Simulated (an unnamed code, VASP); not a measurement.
**NaH in two plane-wave programs**

Aim: how closely do two programs agree when they are given the same cell, functional and k mesh?

Calculated with the unnamed code; plane waves, with VASP 6.6.1 beside it; relaxation of cell and atoms at PBEsol.

## (1) Starting point

It takes space group Fm-3m (No. 225, cubic). The conventional cell has a = 4.791 Å, b = 4.791 Å, c = 4.791 Å, α = 90.00°, β = 90.00°, γ = 90.00°. Nearest to Na lie 6 H at 2.40 Å. Nearest to H lie 6 Na at 2.40 Å. Farther neighbours are not listed.

Structure file:

```
Na H
1.0
     0.00000    2.39542    2.39542
     2.39542    0.00000    2.39542
     2.39542    2.39542    0.00000
Na H
1 1
Cartesian
  0.0000 0.0000 0.0000
  2.3954 2.3954 2.3954
```

## (2) VASP: relaxation of cell and atoms, PBEsol

The relaxed volume is the usual yardstick between codes: its relative difference is about their pressure difference at one cell divided by the bulk modulus.

Lines of VASP's logs that name or quote its potential files are left out.

File INCAR:

```
SYSTEM = NaH
PREC = Accurate
ENCUT = 500
EDIFF = 1E-07
NELM = 100
ISMEAR = 0
SIGMA = 0.03
LREAL = .FALSE.
ALGO = Normal
GGA = PS
NBANDS = 10
LORBIT = 11
LWAVE = .FALSE.
LCHARG = .FALSE.
KPAR = 4
IBRION = 2
NSW = 50
ISIF = 3
EDIFFG = -0.002
```

File POSCAR:

```
NaH
1.0
    0.0000000000      2.3954220684      2.3954220684
    2.3954220684      0.0000000000      2.3954220684
    2.3954220684      2.3954220684      0.0000000000
Na H
1 1
Direct
    0.0000000000      0.0000000000      0.0000000000
    0.5000000000      0.5000000000      0.5000000000
```

File KPOINTS:

```
Automatic mesh
0
Gamma
8 8 8
0 0 0
```

Potentials, in the order of the species: Na_pv and H (PBE family, release 64).

The run is started by

```console
mpirun -np 4 vasp_std
```

Numbers of over 12 decimals in the logs are rounded to 6 here.

Log:

```text
[banner, memory and clock lines left out]
running    4 mpi-ranks, on    1 nodes
 distrk:  each k-point on    1 cores,    4 groups
 distr:  one band on    1 cores,    1 groups

 POSCAR found type information on POSCAR NaH
 POSCAR found :  2 types and       2 ions
|                                                                             |
|               ----> ADVICE to this user running VASP <----                  |
|                                                                             |
|     You enforced a specific xc type in the INCAR file but a different       |
|     [... a line on the potential file left out ...]
|     I HOPE YOU KNOW WHAT YOU ARE DOING!                                     |
|                                                                             |

 LDA part: xc-table for (Slater+PW92), standard interpolation
 POSCAR, INCAR and KPOINTS ok, starting setup
 FFT: planning ... GRIDC
 FFT: planning ... GRID_SOFT
 FFT: planning ... GRID
 WAVECAR not read
 entering main loop
       N       E                     dE             d eps       ncg     rms          rms(c)
DAV:   1     0.312700453079E+02    0.31270E+02   -0.45053E+03   584   0.792E+02
DAV:   2    -0.436428292746E+01   -0.35634E+02   -0.35287E+02   600   0.180E+02
DAV:   3    -0.545767609371E+01   -0.10934E+01   -0.10921E+01   690   0.324E+01
DAV:   4    -0.546454871285E+01   -0.68726E-02   -0.68718E-02   676   0.264E+00
DAV:   5    -0.546461034187E+01   -0.61629E-04   -0.61628E-04   650   0.255E-01    0.292E+00
DAV:   6    -0.516610567169E+01    0.29850E+00   -0.30209E-01   720   0.361E+00    0.136E+00
DAV:   7    -0.508345206034E+01    0.82654E-01   -0.27399E-01   642   0.250E+00    0.321E-01
DAV:   8    -0.508581235786E+01   -0.23603E-02   -0.68170E-03   650   0.108E+00    0.626E-02
DAV:   9    -0.508582335456E+01   -0.10997E-04   -0.64426E-04   738   0.335E-01    0.173E-02
DAV:  10    -0.508581193616E+01    0.11418E-04   -0.35134E-05   664   0.458E-02    0.278E-03
DAV:  11    -0.508581256574E+01   -0.62957E-06   -0.13112E-06   654   0.713E-03    0.224E-03
DAV:  12    -0.508581236985E+01    0.19589E-06   -0.14574E-07   508   0.247E-03    0.163E-04
DAV:  13    -0.508581237916E+01   -0.93099E-08   -0.94038E-09   326   0.717E-04
   1 F= -.50858124E+01 E0= -.50858124E+01  d E =-.508581E+01
 curvature:   0.00 expect dE= 0.000E+00 dE for cont linesearch  0.000E+00
 trial: gam= 0.00000 g(F)=  0.432E-61 g(S)=  0.201E-05 ort = 0.000E+00 (trialstep = 0.100E+01)
 search vector abs. value=  0.201E-05
 bond charge predicted
       N       E                     dE             d eps       ncg     rms          rms(c)
DAV:   1    -0.508581956218E+01   -0.71923E-05   -0.16997E-04   634   0.235E-01    0.163E-02
DAV:   2    -0.508581649253E+01    0.30697E-05   -0.42289E-06   642   0.379E-02    0.833E-03
DAV:   3    -0.508581439353E+01    0.20990E-05   -0.20939E-06   642   0.256E-02    0.802E-04
DAV:   4    -0.508581408286E+01    0.31067E-06   -0.78911E-08   306   0.528E-03    0.105E-04
DAV:   5    -0.508581407758E+01    0.52873E-08   -0.40203E-09   302   0.787E-04
   2 F= -.50858141E+01 E0= -.50858141E+01  d E =-.169842E-05
 trial-energy change:   -0.000002  1 .order   -0.000001   -0.000002   -0.000001
 step:   1.9584(harm=  1.9584)  dis= 0.00000  next Energy=    -5.085814 (dE=-0.197E-05)
 reached required accuracy - stopping structural energy minimisation
```

From OUTCAR (step 2):

```text
ion  position               nearest neighbor table
   1  0.000  0.000  0.000-
   2  0.500  0.500  0.500-

  LATTYP: Found a face centered cubic cell.
 ALAT       =     4.7908441368

 Subroutine GETGRP returns: Found 48 space group operations
 (whereof 48 operations were pure point group operations)

The static configuration has the point symmetry O_h .

 Found     29 irreducible k-points:

   k-points           NKPTS =     29   k-points in BZ     NKDIM =     29   number of bands    NBANDS=     10

   dimension x,y,z NGX =    28 NGY =   28 NGZ =   28
   dimension x,y,z NGXF=    56 NGYF=   56 NGZF=   56

   ENCUT  =  500.0 eV  36.75 Ry    6.06 a.u.   6.18  6.18  6.18*2*pi/ulx,y,z

   NELECT =       8.0000    total number of electrons

 k-points in reciprocal lattice and weights: Automatic mesh
   0.00000000  0.00000000  0.00000000       0.002
   0.12500000  0.00000000  0.00000000       0.016
   0.25000000  0.00000000  0.00000000       0.016
   0.37500000  0.00000000  0.00000000       0.016
   0.50000000  0.00000000  0.00000000       0.008
   0.12500000  0.12500000  0.00000000       0.012
   0.25000000  0.12500000  0.00000000       0.047
   0.37500000  0.12500000  0.00000000       0.047
   0.50000000  0.12500000  0.00000000       0.047
[...]
-0.37500000  0.50000000  0.12500000       0.023
  -0.25000000  0.50000000  0.25000000       0.012

 average (electrostatic) potential at core
       1 -48.6716       2 -33.6569

 E-fermi :  -0.7975

 k-point     1 :       0.0000    0.0000    0.0000
  band No.  band energies     occupation
      1     -22.9632      2.00000
      2     -22.9631      2.00000
      3     -22.9631      2.00000
      4      -4.8089      2.00000
      5       9.6387      0.00000
      6      14.5838      0.00000
      7      14.5838      0.00000
      8      14.5838      0.00000
      9      15.5974      0.00000
    ...

 k-point     2 :       0.1250    0.0000    0.0000
  band No.  band energies     occupation
      1     -22.9789      2.00000
      2     -22.9650      2.00000
      3     -22.9650      2.00000
      4      -4.5311      2.00000
      5       8.6890      0.00000
      6      11.9605      0.00000
      7      13.8091      0.00000
      8      13.8091      0.00000
      9      16.5320      0.00000
    ...

 k-point     3 :       0.2500    0.0000    0.0000
  band No.  band energies     occupation
      1     -23.0165      2.00000
      2     -22.9694      2.00000
      3     -22.9694      2.00000
      4      -3.7406      2.00000
      5       6.2244      0.00000
      6      10.5326      0.00000
      7      13.0166      0.00000
      8      13.0166      0.00000
      9      16.5059      0.00000
    ...

  Total       -0.0025811     -0.0025811     -0.0025811     -0.0000000     -0.0000000      0.0000000
  in kB       -0.1504869     -0.1504869     -0.1504869     -0.0000000     -0.0000000      0.0000000
  external PRESSURE =      -0.1504869 kB  Pullay stress =       0.0000000 kB

  energy-cutoff  :      500.00
  volume of cell :       27.48
      direct lattice vectors                 reciprocal lattice vectors
    -0.000000000  2.395117324  2.395117324    -0.208758041  0.208758041  0.208758041
     2.395117324 -0.000000000  2.395117324     0.208758041 -0.208758041  0.208758041
     2.395117324  2.395117324 -0.000000000     0.208758041  0.208758041 -0.208758041

 POSITION                                       TOTAL-FORCE (eV/Angst)
 -----------------------------------------------------------------------------------
      2.39512      2.39512     -0.00000         0.000000     -0.000000      0.000000
      2.39512      2.39512      2.39512        -0.000000      0.000000     -0.000000
 -----------------------------------------------------------------------------------
    total drift:                                0.000000      0.000000     -0.000000

  FREE ENERGIE OF THE ION-ELECTRON SYSTEM (eV)
  ---------------------------------------------------
  free  energy   TOTEN  =        -5.0858140776 eV

  energy  without entropy=       -5.0858140776  energy(sigma->0) =       -5.08581408

 reached required accuracy - stopping structural energy minimisation

 total charge
# of ion       s       p       d       tot
------------------------------------------
    1        0.064   5.992   0.000   6.056
    2        0.504   0.001   0.000   0.504
--------------------------------------------------
tot          0.567   5.993   0.000   6.560

[... 3 further parts left out ...]
```

## (3) the unnamed code: relaxation of cell and atoms, PBEsol

The unnamed code runs on its default PAW (the set named soft_2) files.

The same cell, functional, mesh and smearing now go to the unnamed code, which takes its cutoff from its data sets.

File input.yaml:

```yaml
crystal:
  lattice:
    - [0.0, 2.3954220684, 2.3954220684]
    - [2.3954220684, 0.0, 2.3954220684]
    - [2.3954220684, 2.3954220684, 0.0]
  atoms:
    - { symbol: Na, position: [0.0, 0.0, 0.0] }
    - { symbol: H, position: [0.5, 0.5, 0.5] }
hamiltonian:
  xc: pbesol
  pseudopotentials: { kind: paw }
kpoints:
  mp_grid: { grid: [8, 8, 8] }
scf:
  occupations: { method: gaussian, width: 0.03 }
relax:
  f_tol: 0.01
  max_steps: 60
  cell: { stress_tol: 0.05 }
output:
  forces: true
  stress: true
  write_density: true
  write_potential: true
  elf: true
  volumetric_format: npy
```

The run is started by

```console
dft run input.yaml --threads 4 --pin off --max-ram 9216MiB --backend cpu --events-out ev --progress --plain --runs-dir out
```

Log:

```text
Engine: dft, x86_64-unknown-linux-gnu
Pseudopotentials: kind: paw
Pseudopotential: Na, paw, valence charge 9, recommended cutoff 420 eV (normal), Na.paw
Pseudopotential: H, paw, valence charge 1, recommended cutoff 420 eV (normal), H.paw
Functional definition: PBEsol
  exchange = pbesol_x
  correlation = pbesol_c
Crystal: 2 atoms, lattice volume = 27.490 Å³
Basis set: ecut = 420 eV, 537 PW (Γ), exchange–correlation on 48×48×48 points (8 copies of the dense FFT grid, shifted against one another)
Bands: 9, of which v1, the nominal top of the filled ones, is band 5 counted from 1 (4 counted from 0)
Symmetry: 48 space group operations
Space group: Fm-3m (ITA 225), of the structure as read, at distance tolerance 3.0e-5 Å
k-points: 29 of 512
Non-local potential: Na, projectors of the file, l = 0: 3, l = 1: 2, l = 2: 1
Non-local potential: H, projectors of the file, l = 0: 2, l = 1: 1
PAW form: soft (Blöchl's): semilocal exchange-correlation on the pseudo side does not see the compensation charge
PAW frozen core: Na, regenerated for the run's functional, and the local potential with it (the file was generated under x = pbe(κ = 0.804, μ = 0.219515), c = pbe(β = 0.066725))
PAW one-centre angular grid: Na, 110 points (default); XC on 64 Gauss nodes
PAW one-centre angular grid: H, 110 points (default); XC on 64 Gauss nodes
Initial density: superposition of atomic densities (neutral atoms: chi_scale 0, normalization atom), corrected by the library's trained network
Initial wavefunctions: pseudopotential atomic-orbital guess
Functional: x = pbesol(κ = 0.804, μ = 0.123457), c = pbesol(β = 0.046)
SCF iter   1: F=—  HF=-1491.914750 eV  |F-HF|=—  |Δ(HF+E_count)|=         —  Δρ=6.63e-3  dr2=1.03e-2  ethr=1.77e-3  ⟨swp⟩=5.8  Hψ=1743  notcnv=0
preconditioner: auto → none  [insulator: Δε(μ)=3.508 eV  Ē_g=11.095 eV  σ=0.030 eV  W_gap=1.00  n_scr=8 (ndim 8)  ℏωp=10.0 eV  f_vac=0.000  D(μ)=0.00/eV (n_scr^D=0)  ε∞_Penn≈1.8]
SCF iter   2: F=—  HF=-1491.910879 eV  |F-HF|=—  |Δ(HF+E_count)|=   3.87e-3  Δρ=1.92e-3  dr2=9.19e-4  ethr=1.03e-4  ⟨swp⟩=2.0  Hψ=582  notcnv=0
SCF iter   3: F=—  HF=-1491.910598 eV  |F-HF|=—  |Δ(HF+E_count)|=   2.81e-4  Δρ=8.77e-5  dr2=1.20e-6  ethr=9.19e-6  ⟨swp⟩=2.0  Hψ=289  notcnv=0
SCF iter   4: F=—  HF=-1491.910590 eV  |F-HF|=—  |Δ(HF+E_count)|=   7.89e-6  Δρ=2.92e-5  dr2=1.20e-7  ethr=1.20e-8  ⟨swp⟩=2.3  Hψ=330  notcnv=0
iter 5 did not close the SCF: its close was put off for the readings that it lacked (scf_convergence_deferred on its scf_iter line)
SCF iter   5: F=-1491.910590 eV  HF=-1491.910590 eV  |F-HF|=6.10e-10  |Δ(HF+E_count)|=   3.26e-7  Δρ=5.01e-6  dr2=6.02e-9  ethr=1.20e-9  ⟨swp⟩=3.0  Hψ=406  notcnv=0
SCF iter   6: F=-1491.910590 eV  HF=-1491.910590 eV  |F-HF|=1.34e-11  |Δ(HF+E_count)|=  5.33e-10  Δρ=3.70e-7  dr2=1.23e-11  ethr=6.02e-11  ⟨swp⟩=4.0  Hψ=1185  notcnv=0
SCF 1 converged in 6 iterations: F = -1491.910590 eV  dr2 = 1.23e-11
  greatest PAW one-centre occupation: 0.999 electrons in one spin orbital (limit 2), on the Na atom at site 0 (counted from 0), in its partial waves of l = 0
relax step   1: F+E_penalty+E_count = -1491.91059044 eV  Δ(F+E_penalty+E_count) = +0.000e0 eV  max|allowed force component| = 5.146e-31 eV/Å  Δτ_max = 0.0000 Å  P = +0.013 GPa  Ω = 27.490 Å³  (6 SCF iters, accepted)
Initial density: handed on by an earlier stage of this run
Initial wavefunctions: pseudopotential atomic-orbital guess (no wavefunctions were taken with the density)
iter 1 solved again at ethr=7.29e-8 eV; its pass at ethr=3.10e-3 eV (dr2=7.29e-6 eV) is discarded
SCF iter   1: F=—  HF=-1491.910597 eV  |F-HF|=—  |Δ(HF+E_count)|=         —  Δρ=6.92e-7  dr2=2.84e-11  ethr=7.29e-8  ⟨swp⟩=3.0  Hψ=2461  notcnv=0
eigensolver tolerance schedule: the retry pair's looser diagonalisation over-reported the residual by 256192.87 of it (diagonalisation noise at an unbounded share of the residual, at the tolerance the schedule requests for it); recorded, not acted on — ethr = c·dr2/N_el stays at c = 1.0e-1
preconditioner: auto → none  [insulator: Δε(μ)=3.607 eV  Ē_g=11.158 eV  σ=0.030 eV  W_gap=1.00  n_scr=8 (ndim 8)  ℏωp=10.0 eV  f_vac=0.000  D(μ)=0.00/eV (n_scr^D=0)  ε∞_Penn≈1.8]
SCF iter   2: F=—  HF=-1491.910590 eV  |F-HF|=—  |Δ(HF+E_count)|=   6.58e-6  Δρ=2.77e-7  dr2=1.30e-11  ethr=1.00e-12  ⟨swp⟩=4.1  Hψ=1333  notcnv=0
SCF iter   3: F=-1491.910590 eV  HF=-1491.910590 eV  |F-HF|=6.82e-12  |Δ(HF+E_count)|=  7.28e-12  Δρ=1.73e-7  dr2=4.33e-12  ethr=1.00e-12  ⟨swp⟩=3.0  Hψ=844  notcnv=0
SCF 2 converged in 3 iterations: F = -1491.910590 eV  dr2 = 4.33e-12
relax step   2: F+E_penalty+E_count = -1491.91059044 eV  Δ(F+E_penalty+E_count) = -5.230e-12 eV  max|allowed force component| = 4.602e-30 eV/Å  Δτ_max = 0.0000 Å  P = +0.013 GPa  Ω = 27.490 Å³  stress off target by 1.34e-2 GPa  SCF on the basis re-selected at this cell (its energy is not comparable with the rows above)  (3 SCF iters)
basis re-selected at this cell: Δ(F+E_penalty+E_count) = -5.230e-12 eV, ΔP = +0.000 GPa vs the last step (what re-selecting the basis moved, of the pressure what is left beyond the Pulay correction that the steps carried, after the strain that the cell walked since its last selection, with what the two solves' SCF thresholds leave and, on support functions, any second-order correction that the steps lacked; it is no  [...]
SCF converged after 3 iterations
Free energy (F): -1491.910590 eV
Harris-Foulkes:  -1491.910590 eV  (|F-HF|=6.82e-12)
Internal energy: -1491.910590 eV  (E = F + TS)
E sigma→0 (E₀):  -1491.910590 eV
Fermi energy:    2.783230 eV
--- Per-component energies (eV) ---
  E_band       = -224.432925
  E_kinetic    = 133.889075
  E_local      = -1320.203901  (includes V_loc(G=0)·N_el)
  E_nonlocal   = 117.281718
  E_hartree    = 472.554744
  E_xc         = -47.215226
  E_vxc        = -61.148106  (∫ρ·V_xc dr)
  E_paw        = -253.790614  (= ΣΔE_a)
  E_vpaw       = -39.360298  (= ΣTr[D̂ρ^β])
  E_aug_tail   = -0.000910  (compensation charges beyond the density's cutoff)
  E_ewald      = -594.480169
  E_core_change = 0.054694  (= ΣΔE_core)
  E_smearing   = -0.000000  (= −TS)
  E_closure    = -0.000000  (closes the sum)
  Σ components = -1491.910590   (vs F -1491.910590, Δ=0.00e0)
--- Forces (eV/Å), atoms counted from 1 ---
  atom   1  Na     0.00000000    -0.00000000     0.00000000
  atom   2  H      0.00000000     0.00000000     0.00000000
  max |Σ_I F_I| component: 1.18e-29 eV/Å
--- Stress (GPa, compression-positive) ---
        0.013375      -0.000000      -0.000000
       -0.000000       0.013375      -0.000000
        0.000000       0.000000       0.013375
  P = ⅓ Tr σ = 0.0134 GPa (0.134 kbar)
--- Band table (eV; the first three rows and the last of 29) ---
  k-point 0: bands = ["-48.9426", "-20.9844", "-20.9844", "-20.9844", "-2.8075", "11.6293", "16.5452", "16.5452", "16.5452"]
  k-point 1: bands = ["-48.9414", "-21.0001", "-20.9863", "-20.9863", "-2.5314", "10.6775", "13.9376", "15.7810", "15.7810"]
  k-point 2: bands = ["-48.9387", "-21.0376", "-20.9907", "-20.9907", "-1.7449", "8.2112", "12.5156", "14.9897", "14.9897"]
  k-point 28: bands = ["-48.9322", "-21.0490", "-21.0490", "-21.0223", "0.9796", "6.8482", "6.8482", "9.3647", "17.5536"]
--- Relaxed structure (1 steps of the walk, 1 accepted, 1 SCFs on fresh bases) ---
  F+E_penalty+E_count = -1491.91059044 eV   max|allowed force component| = 4.602e-30 eV/Å   (the final SCF, on the basis selected at the relaxed cell)
  cell:  # Å, volume = 27.4901 Å³
    - [0.0, 2.3954220684, 2.3954220684]
    - [2.3954220684, 0.0, 2.3954220684]
    - [2.3954220684, 2.3954220684, 0.0]
  atoms:
    - { symbol: Na, position: [0.0, 0.0, 0.0] }
    - { symbol: H, position: [0.5, 0.5, 0.5] }
```

Elapsed: 0.33 s, on 4 threads of Intel Xeon 6975P-C (Granite Rapids), shared host; peak memory 0.33 GiB; 0.78 s of CPU time.

## (4) Side by side

Known differences besides the PAW data sets themselves: both relaxations stop at a tolerance, which leaves soft axes loose, and VASP keeps its plane-wave basis; the data sets hold 10 valence electrons in the unnamed code (default PAW (the set named soft_2) files) and 8 in VASP; the cutoff is 420 eV in the unnamed code and 500 eV in VASP; the unnamed code makes its cores anew for this functional, VASP keeps those of its PBE data sets; VASP leaves aspherical gradient terms in its spheres out (LASPH is not set), the unnamed code keeps them; the unnamed code adds a Pulay correction to the stress that steers its cell, VASP none. Total energies have different zeros and are not compared.

The two programs side by side:

| quantity | unnamed code | VASP | difference |
| --- | --- | --- | --- |
| volume (Å³) | 27.49 | 27.48 | +0.04 % |
| edge a after relaxation, in the typed setting (Å) | 3.388 | 3.387 | +0.01 % |

The walks stopped with 0.01 GPa left in the unnamed code and -0.02 GPa in VASP; each walk ends within a tolerance, so the volume difference is uncertain by about these residues over the bulk modulus, most in soft cells.

## (5) Results

| Item | Value |
| --- | --- |
| difference in volume (relaxation of cell and atoms, PBEsol) | 0.038 % |

What this shows: The difference in volume is 0.038 % (relaxation of cell and atoms, PBEsol), within the 1.2 % picked in this series as the mark of a large difference, as far as the stopping tolerances let one tell. How closely two codes agree says nothing of how well the functional describes the real material.

[Lines on the potential files, build, host, timing and source positions are cut from VASP's logs without a mark.]

[Logs are printed without paths, hosts, clocks, repeated set-up lines and the standing remarks that a program may print on its own settings, such as how far it seeks lower states.]

[Hosts, paths, dates, database ids (printed as entryN), source tags and the programs' standing remarks are cut or masked in the printed files.]
